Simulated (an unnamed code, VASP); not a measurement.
# InP in two plane-wave programs

Wanted: the spread between two codes on one cell, functional and k mesh. The cell is taken from a series of VASP runs on this material, whose earlier steps may have relaxed, scaled or displaced it; both programs get it as it stands.

Calculated with the unnamed code; plane waves, with VASP 6.6.1 beside it; relaxation of cell and atoms at r2SCAN.

### 1. The structure

It takes space group F-43m (No. 216, cubic). Conventional cell: a = 5.869 Å, b = 5.869 Å, c = 5.869 Å, α = 90.00°, β = 90.00°, γ = 90.00°. In has 4 P at 2.54 Å nearest. Nearest to P lie 4 In at 2.54 Å. Farther neighbours are not listed.

### 2. VASP: relaxation of cell and atoms, r2SCAN

The relaxed volume is the usual yardstick between codes: its relative difference is about their pressure difference at one cell divided by the bulk modulus.

Lines of VASP's logs that name or quote its potential files are left out.

Input file INCAR:

```
SYSTEM = InP
PREC = Accurate
ENCUT = 450
EDIFF = 1E-07
NELM = 100
ISMEAR = 0
SIGMA = 0.03
LREAL = .FALSE.
ALGO = Normal
METAGGA = R2SCAN
LASPH = .TRUE.
NBANDS = 15
LORBIT = 11
LWAVE = .FALSE.
LCHARG = .FALSE.
KPAR = 2
IBRION = 2
NSW = 50
ISIF = 3
EDIFFG = -0.002
```

Input file POSCAR:

```
InP
1.0
    0.0000000000      2.9343500000      2.9343500000
    2.9343500000      0.0000000000      2.9343500000
    2.9343500000      2.9343500000      0.0000000000
In P
1 1
Direct
    0.0000000000      0.0000000000      0.0000000000
    0.7500000000      0.7500000000      0.7500000000
```

Input file KPOINTS:

```
Automatic mesh
0
Gamma
6 6 6
0 0 0
```

The projector-augmented-wave data sets are In_d and P (PBE family, release 64).

On the command line:

```
> mpirun -np 2 vasp_std
```

Numbers of over 12 decimals in the logs are rounded to 6 here.

What it wrote:

```text
[banner, memory and clock lines left out]
running    2 mpi-ranks, on    1 nodes
 distrk:  each k-point on    1 cores,    2 groups
 distr:  one band on    1 cores,    1 groups

 POSCAR found type information on POSCAR InP
 POSCAR found :  2 types and       2 ions
|                                                                             |
|               ----> ADVICE to this user running VASP <----                  |
|                                                                             |
|     You enforced a specific xc type in the INCAR file but a different       |
|     [... a line on the potential file left out ...]
|     I HOPE YOU KNOW WHAT YOU ARE DOING!                                     |
|                                                                             |

 LDA part: xc-table for (None), standard interpolation
 POSCAR, INCAR and KPOINTS ok, starting setup
 FFT: planning ... GRIDC
 FFT: planning ... GRID_SOFT
 FFT: planning ... GRID
 WAVECAR not read
 entering main loop
       N       E                     dE             d eps       ncg     rms          rms(c)
DAV:   1     0.796684860567E+02    0.79668E+02   -0.78393E+03   480   0.120E+03
DAV:   2    -0.285723165846E+02   -0.10824E+03   -0.10339E+03   501   0.286E+02
DAV:   3    -0.357004593748E+02   -0.71281E+01   -0.70909E+01   634   0.781E+01
DAV:   4    -0.358816055755E+02   -0.18115E+00   -0.18109E+00   626   0.133E+01
DAV:   5    -0.358896284795E+02   -0.80229E-02   -0.80225E-02   720   0.235E+00    0.748E+00
DAV:   6    -0.322908346206E+02    0.35988E+01   -0.16891E+00   620   0.303E+01    0.394E+00
DAV:   7    -0.322734280145E+02    0.17407E-01   -0.28062E-01   557   0.416E+00    0.248E+00
DAV:   8    -0.322824631375E+02   -0.90351E-02   -0.17906E-02   655   0.126E+00    0.112E+00
DAV:   9    -0.322838878062E+02   -0.14247E-02   -0.23657E-03   597   0.410E-01    0.978E-02
DAV:  10    -0.322839013745E+02   -0.13568E-04   -0.39688E-04   669   0.222E-01    0.140E-01
DAV:  11    -0.322839303047E+02   -0.28930E-04   -0.37280E-05   656   0.477E-02    0.103E-01
DAV:  12    -0.322839290355E+02    0.12693E-05   -0.36788E-05   578   0.910E-02    0.681E-02
DAV:  13    -0.322839286905E+02    0.34494E-06   -0.23929E-06   641   0.143E-02    0.379E-02
DAV:  14    -0.322839287262E+02   -0.35653E-07   -0.13551E-07   511   0.574E-03
   1 F= -.32283929E+02 E0= -.32283929E+02  d E =-.322839E+02
[...]
2 F= -.32286129E+02 E0= -.32286129E+02  d E =-.220060E-02
[...]
3 F= -.32287696E+02 E0= -.32287696E+02  d E =-.376704E-02
 curvature:  -0.31 expect dE=-0.495E-06 dE for cont linesearch -0.495E-06
 ZBRENT: interpolating
 opt :   0.6113  next Energy=   -32.287696 (dE=-0.377E-02)
 bond charge predicted
       N       E                     dE             d eps       ncg     rms          rms(c)
DAV:   1    -0.322877166393E+02   -0.20832E-04   -0.49124E-04   613   0.454E-01    0.336E-02
DAV:   2    -0.322876997051E+02    0.16934E-04   -0.33893E-05   599   0.139E-01    0.110E-02
DAV:   3    -0.322876965249E+02    0.31802E-05   -0.73642E-06   641   0.627E-02    0.976E-03
DAV:   4    -0.322876966528E+02   -0.12792E-06   -0.47421E-07   501   0.634E-03    0.103E-02
DAV:   5    -0.322876960655E+02    0.58729E-06   -0.68042E-08   310   0.253E-03    0.509E-03
DAV:   6    -0.322876954217E+02    0.64380E-06   -0.16286E-07   490   0.354E-03    0.188E-03
DAV:   7    -0.322876953956E+02    0.26103E-07   -0.13508E-08   240   0.111E-03
   4 F= -.32287695E+02 E0= -.32287695E+02  d E =-.376667E-02
 curvature:  -0.32 expect dE=-0.105E-06 dE for cont linesearch -0.105E-06
 trial: gam= 0.00000 g(F)=  0.325E-45 g(S)=  0.324E-06 ort =-0.647E-04 (trialstep = 0.922E+00)
 search vector abs. value=  0.324E-06
 reached required accuracy - stopping structural energy minimisation
```

From OUTCAR (step 2):

```text
ion  position               nearest neighbor table
   1  0.000  0.000  0.000-   2 2.54   2 2.54   2 2.54   2 2.54
   2  0.750  0.750  0.750-   1 2.54   1 2.54   1 2.54   1 2.54

  LATTYP: Found a face centered cubic cell.
 ALAT       =     5.8687000000

 Subroutine GETGRP returns: Found 24 space group operations
 (whereof 24 operations were pure point group operations)

The static configuration has the point symmetry T_d .

 Found     16 irreducible k-points:

   k-points           NKPTS =     16   k-points in BZ     NKDIM =     16   number of bands    NBANDS=     15

   dimension x,y,z NGX =    30 NGY =   30 NGZ =   30
   dimension x,y,z NGXF=    60 NGYF=   60 NGZF=   60

   ENCUT  =  450.0 eV  33.07 Ry    5.75 a.u.   7.18  7.18  7.18*2*pi/ulx,y,z

   NELECT =      18.0000    total number of electrons

 k-points in reciprocal lattice and weights: Automatic mesh
   0.00000000  0.00000000  0.00000000       0.005
   0.16666667  0.00000000  0.00000000       0.037
   0.33333333  0.00000000  0.00000000       0.037
   0.50000000  0.00000000  0.00000000       0.019
   0.16666667  0.16666667  0.00000000       0.028
   0.33333333  0.16666667  0.00000000       0.111
   0.50000000  0.16666667  0.00000000       0.111
  -0.33333333  0.16666667  0.00000000       0.111
  -0.16666667  0.16666667  0.00000000       0.056
[...]
-0.33333333  0.33333333  0.16666667       0.111
  -0.33333333  0.50000000  0.16666667       0.056

 average (electrostatic) potential at core
       1-101.4509       2 -85.9556

 E-fermi :   4.9333

 k-point     1 :       0.0000    0.0000    0.0000
  band No.  band energies     occupation
    ...
      5      -9.6815      2.00000
      6      -7.0721      2.00000
      7       4.7714      2.00000
      8       4.7714      2.00000
      9       4.7714      2.00000
     10       5.8072      0.00000
     11       9.2086      0.00000
     12       9.2086      0.00000
     13       9.2086      0.00000
     14      13.7734      0.00000
    ...

 k-point     2 :       0.1667    0.0000    0.0000
  band No.  band energies     occupation
    ...
      5      -9.6810      2.00000
      6      -6.7533      2.00000
      7       2.6175      2.00000
      8       4.4690      2.00000
      9       4.4690      2.00000
     10       6.8763      0.00000
     11       9.6075      0.00000
     12       9.6534      0.00000
     13       9.6534      0.00000
     14      13.8182      0.00000
    ...

 k-point     3 :       0.3333    0.0000    0.0000
  band No.  band energies     occupation
    ...
      5      -9.6751      2.00000
      6      -5.9381      2.00000
      7       0.1860      2.00000
      8       3.9939      2.00000
      9       3.9939      2.00000
     10       6.7357      0.00000
     11       9.9920      0.00000
     12       9.9920      0.00000
     13      11.4342      0.00000
     14      14.1121      0.00000
    ...

  Total       -0.0021171     -0.0021171     -0.0021171      0.0000000     -0.0000000      0.0000000
  in kB       -0.0658882     -0.0658882     -0.0658882      0.0000000     -0.0000000      0.0000000
  external PRESSURE =      -0.0658882 kB  Pullay stress =       0.0000000 kB

  energy-cutoff  :      450.00
  volume of cell :       51.48
      direct lattice vectors                 reciprocal lattice vectors
     0.000000000  2.952612823  2.952612823    -0.169341539  0.169341539  0.169341539
     2.952612823  0.000000000  2.952612823     0.169341539 -0.169341539  0.169341539
     2.952612823  2.952612823  0.000000000     0.169341539  0.169341539 -0.169341539

 POSITION                                       TOTAL-FORCE (eV/Angst)
 -----------------------------------------------------------------------------------
      0.00000      0.00000      0.00000        -0.000000     -0.000000     -0.000000
      4.42892      4.42892      4.42892         0.000000      0.000000      0.000000
 -----------------------------------------------------------------------------------
    total drift:                                0.000002      0.000002      0.000002

  FREE ENERGIE OF THE ION-ELECTRON SYSTEM (eV)
  ---------------------------------------------------
  free  energy   TOTEN  =       -32.2876953956 eV

  energy  without entropy=      -32.2876953956  energy(sigma->0) =      -32.28769540

 reached required accuracy - stopping structural energy minimisation

 total charge
# of ion       s       p       d       tot
------------------------------------------
    1        0.814   0.781   9.900  11.496
    2        1.017   1.507   0.000   2.524
--------------------------------------------------
tot          1.831   2.288   9.900  14.020

[... 3 further parts left out ...]
```

CONTCAR:

```
InP
   1.00000000000000
     0.0000000000000000    2.9526128225439421    2.9526128225439421
     2.9526128225439421    0.0000000000000000    2.9526128225439421
     2.9526128225439421    2.9526128225439421    0.0000000000000000
  In              P
     1     1
Direct
     0.0000000000000000    0.0000000000000000    0.0000000000000000
     0.7500000000000000    0.7500000000000000    0.7500000000000000
```

The run keeps the 24 symmetry operations of its start, so it cannot find a distortion of lower symmetry.

### 3. The unnamed code: relaxation of cell and atoms, r2SCAN

The unnamed code runs on its default PAW (the set named soft_2) files.

The same cell, functional, mesh and smearing now go to the unnamed code, which takes its cutoff from its data sets.

Input file input.yaml:

```yaml
crystal:
  lattice:
    - [0.0, 2.93435, 2.93435]
    - [2.93435, 0.0, 2.93435]
    - [2.93435, 2.93435, 0.0]
  atoms:
    - { symbol: In, position: [0.0, 0.0, 0.0] }
    - { symbol: P, position: [0.75, 0.75, 0.75] }
hamiltonian:
  xc: r2scan
  pseudopotentials: { kind: paw }
kpoints:
  mp_grid: { grid: [6, 6, 6] }
scf:
  occupations: { method: gaussian, width: 0.03 }
relax:
  f_tol: 0.01
  max_steps: 60
  cell: { stress_tol: 0.05 }
output:
  forces: true
  stress: true
```

On the command line:

```
> dft run input.yaml --threads 4 --pin off --max-ram 9216MiB --backend cpu --events-out ev --progress --plain --runs-dir out
```

What it wrote:

```text
Engine: dft, aarch64-unknown-linux-gnu
Pseudopotentials: kind: paw
Pseudopotential: In, paw, valence charge 13, recommended cutoff 500 eV (meta_gga), In.paw
Pseudopotential: P, paw, valence charge 5, recommended cutoff 500 eV (meta_gga), P.paw
Functional definition: r2SCAN
  parameter k0 = 0.174
  parameter k1 = 0.065
  parameter a1 = 4.9479
  exchange = r2scan_x(k0 = k0, k1 = k1, a1 = a1)
  correlation = r2scan_c
Crystal: 2 atoms, lattice volume = 50.532 Å³
Basis set: ecut = 500 eV, 1243 PW (Γ), exchange–correlation on 128×128×128 points (64 copies of the dense FFT grid, shifted against one another)
Bands: 13, of which v1, the nominal top of the filled ones, is band 9 counted from 1 (8 counted from 0)
Symmetry: 24 space group operations
Space group: F-43m (ITA 216), of the structure as read, at distance tolerance 3.7e-5 Å
k-points: 16 of 216 (time reversal used)
Non-local potential: In, projectors of the file, l = 0: 2, l = 1: 2, l = 2: 2, l = 3: 2
Non-local potential: P, projectors of the file, l = 0: 2, l = 1: 2, l = 2: 2
PAW form: soft (Blöchl's): semilocal exchange-correlation on the pseudo side does not see the compensation charge
PAW frozen core: In, regenerated for the run's functional (the file was generated under x = pbe(κ = 0.804, μ = 0.219515), c = pbe(β = 0.066725))
PAW frozen core: P, regenerated for the run's functional (the file was generated under x = pbe(κ = 0.804, μ = 0.219515), c = pbe(β = 0.066725))
PAW one-centre angular grid: In, 590 points (default); XC on 289 of its mesh's 2783 points in the sphere
PAW one-centre angular grid: P, 302 points (default); XC on 160 Gauss nodes
Initial density: superposition of atomic densities (neutral atoms: chi_scale 0, normalization atom), corrected by the library's trained network
Initial wavefunctions: pseudopotential atomic-orbital guess
Functional: x = r2scan, c = r2scan; τ floored in thin density (d = 2e-4 eV/Å³)
SCF iter   1: F=—  HF=-6371.716534 eV  |F-HF|=—  |Δ(HF+E_count)|=         —  Δρ=6.88e-3  dr2=1.74e-2  dr2_τ=1.12e-2  ethr=1.77e-3  ⟨swp⟩=6.2  Hψ=1437  notcnv=0
preconditioner: auto → none  [insulator: Δε(μ)=1.082 eV  Ē_g=15.550 eV  σ=0.030 eV  W_gap=1.00  n_scr=14 (ndim 8)  ℏωp=22.2 eV  f_vac=0.021  D(μ)=0.00/eV (n_scr^D=0)  ε∞_Penn≈3.0]
SCF iter   2: F=—  HF=-6371.724685 eV  |F-HF|=—  |Δ(HF+E_count)|=   8.15e-3  Δρ=1.86e-3  dr2=1.90e-3  dr2_τ=1.08e-4  ethr=9.68e-5  ⟨swp⟩=3.0  Hψ=600  notcnv=0
SCF iter   3: F=—  HF=-6371.724731 eV  |F-HF|=—  |Δ(HF+E_count)|=   4.53e-5  Δρ=1.09e-3  dr2=3.51e-4  dr2_τ=1.03e-5  ethr=1.05e-5  ⟨swp⟩=3.0  Hψ=359  notcnv=0
SCF iter   4: F=—  HF=-6371.724822 eV  |F-HF|=—  |Δ(HF+E_count)|=   9.15e-5  Δρ=5.12e-4  dr2=7.77e-5  dr2_τ=1.38e-6  ethr=1.95e-6  ⟨swp⟩=1.2  Hψ=217  notcnv=0
SCF iter   5: F=—  HF=-6371.724832 eV  |F-HF|=—  |Δ(HF+E_count)|=   9.76e-6  Δρ=1.06e-4  dr2=3.23e-6  dr2_τ=7.17e-8  ethr=4.32e-7  ⟨swp⟩=2.4  Hψ=334  notcnv=0
SCF iter   6: F=-6371.724833 eV  HF=-6371.724833 eV  |F-HF|=1.73e-8  |Δ(HF+E_count)|=   7.67e-7  Δρ=1.55e-5  dr2=7.36e-8  dr2_τ=1.82e-9  ethr=5.56e-10  ⟨swp⟩=4.2  Hψ=939  notcnv=0
SCF 1 converged in 6 iterations: F = -6371.724833 eV  dr2 = 7.36e-8
  greatest PAW one-centre occupation: 0.981 electrons in one spin orbital (limit 2), on the In atom at site 0 (counted from 0), in its partial waves of l = 2
relax step   1: F+E_penalty+E_count = -6371.72483263 eV  Δ(F+E_penalty+E_count) = +0.000e0 eV  max|allowed force component| = 2.313e-16 eV/Å  Δτ_max = 0.0000 Å  P = +1.391 GPa  Ω = 50.532 Å³  (6 SCF iters, dr2 threshold 1.00e-7 eV, accepted)
[...]
relax step   2: F+E_penalty+E_count = -6371.72874964 eV  Δ(F+E_penalty+E_count) = -3.917e-3 eV  max|allowed force component| = 6.708e-17 eV/Å  Δτ_max = 0.0000 Å  P = -0.285 GPa  Ω = 51.738 Å³  energy of the carried Pulay correction = -1.129e-4 eV  (6 SCF iters, dr2 threshold 2.00e-7 eV, accepted)
[...]
relax step   3: F+E_penalty+E_count = -6371.72896151 eV  Δ(F+E_penalty+E_count) = -2.119e-4 eV  max|allowed force component| = 1.041e-16 eV/Å  Δτ_max = 0.0000 Å  P = -0.009 GPa  Ω = 51.529 Å³  energy of the carried Pulay correction = -9.353e-5 eV  (4 SCF iters, dr2 threshold 2.00e-7 eV, accepted)
[...]
relax step   4: F+E_penalty+E_count = -6371.72905406 eV  Δ(F+E_penalty+E_count) = -9.255e-5 eV  max|allowed force component| = 1.018e-16 eV/Å  Δτ_max = 0.0000 Å  P = -0.008 GPa  Ω = 51.529 Å³  stress off target by 7.99e-3 GPa  SCF on the basis re-selected at this cell (its energy is not comparable with the rows above)  (5 SCF iters)
basis re-selected at this cell: Δ(F+E_penalty+E_count) = -9.255e-5 eV, ΔP = +0.001 GPa vs the last step (what re-selecting the basis moved, of the pressure what is left beyond the Pulay correction that the steps carried, after the strain that the cell walked since its last selection, with what the two solves' SCF thresholds leave and, on support functions, any second-order correction that the steps lacked; it is no m [...]
SCF converged after 5 iterations
Free energy (F): -6371.729054 eV
Harris-Foulkes:  -6371.729054 eV  (|F-HF|=2.73e-12)
Internal energy: -6371.729054 eV  (E = F + TS)
E sigma→0 (E₀):  -6371.729054 eV
Fermi energy:    7.040774 eV
--- Per-component energies (eV) ---
  E_band       = -65.983847
  E_kinetic    = 312.706066
  E_local      = -1413.879714  (includes V_loc(G=0)·N_el)
  E_nonlocal   = 401.517571
  E_hartree    = 558.413101
  E_xc         = -258.755868
  E_vxc        = -170.894300  (∫ρ·V_xc dr)
  E_paw        = -4761.414049  (= ΣΔE_a)
  E_vpaw       = -322.467836  (= ΣTr[D̂ρ^β])
  E_aug_tail   = 0.000008  (compensation charges beyond the density's cutoff)
  E_vtau       = 10.208120  (kinetic-family band-sum trace: ∫τ·v_τ [+ j·A + Jᵃ·Aᵃ] dr)
  E_ewald      = -1211.190873
  E_core_change = 0.874704  (= ΣΔE_core)
  E_smearing   = -0.000000  (= −TS)
  E_closure    = -0.000000  (closes the sum)
  Σ components = -6371.729054   (vs F -6371.729054, Δ=0.00e0)
--- Forces (eV/Å), atoms counted from 1 ---
  atom   1  In    -0.00000000     0.00000000     0.00000000
  atom   2  P      0.00000000    -0.00000000    -0.00000000
  max |Σ_I F_I| component: 4.63e-17 eV/Å
--- Stress (GPa, compression-positive) ---
       -0.007995      -0.000000       0.000000
       -0.000000      -0.007995       0.000000
        0.000000       0.000000      -0.007995
  P = ⅓ Tr σ = -0.0080 GPa (-0.080 kbar)
--- Relaxed structure (3 steps of the walk, 3 accepted, 1 SCFs on fresh bases) ---
  F+E_penalty+E_count = -6371.72905406 eV   max|allowed force component| = 1.018e-16 eV/Å   (the final SCF, on the basis selected at the relaxed cell)
  cell:  # Å, volume = 51.5292 Å³
    - [0, 2.953528, 2.953528]
    - [2.953528, 0, 2.953528]
    - [2.953528, 2.953528, 0]
  atoms:
    - { symbol: In, position: [0, 0, 0] }
    - { symbol: P, position: [0.750000, 0.750000, 0.750000] }
```

Elapsed: 3.4 s, on 4 threads of Arm Neoverse V2, shared host; peak memory 0.47 GiB; 10 s of CPU time.

### 4. Comparison

Known differences besides the potentials themselves: VASP keeps PBE cores, the unnamed code makes them for the functional; both relaxations stop at a tolerance, which leaves soft axes loose, and VASP keeps its plane-wave basis; the cutoff is 500 eV in the unnamed code and 450 eV in VASP; the unnamed code adds a Pulay correction to the stress that steers its cell, VASP none. Total energies have different zeros and are not compared.

Both answers:

```csv
quantity,unnamed code,VASP,difference
volume (Å³),51.53,51.48,+0.09 %
"edge a after relaxation, in the typed setting (Å)",4.177,4.176,+0.03 %
```

The walks stopped with -0.01 GPa left in the unnamed code and -0.01 GPa in VASP; each walk ends within a tolerance, so the volume difference is uncertain by about these residues over the bulk modulus, most in soft cells.

### 5. Summary of results

| Quantity | Value |
| --- | --- |
| difference in volume (relaxation of cell and atoms, r2SCAN) | 0.093 % |

**Reading.** The difference in volume is 0.093 % (relaxation of cell and atoms, r2SCAN), within the 1.2 % picked in this series as the mark of a large difference, as far as the stopping tolerances let one tell. How closely two codes agree says nothing of how well the functional describes the real material.

[Lines on the potential files, build, host, timing and source positions are cut from VASP's logs without a mark.]

[Logs are printed without paths, hosts, clocks, repeated set-up lines and the standing remarks that a program may print on its own settings, such as how far it seeks lower states.]

[Hosts, paths, dates, database ids (printed as entryN), source tags and the programs' standing remarks are cut or masked in the printed files.]
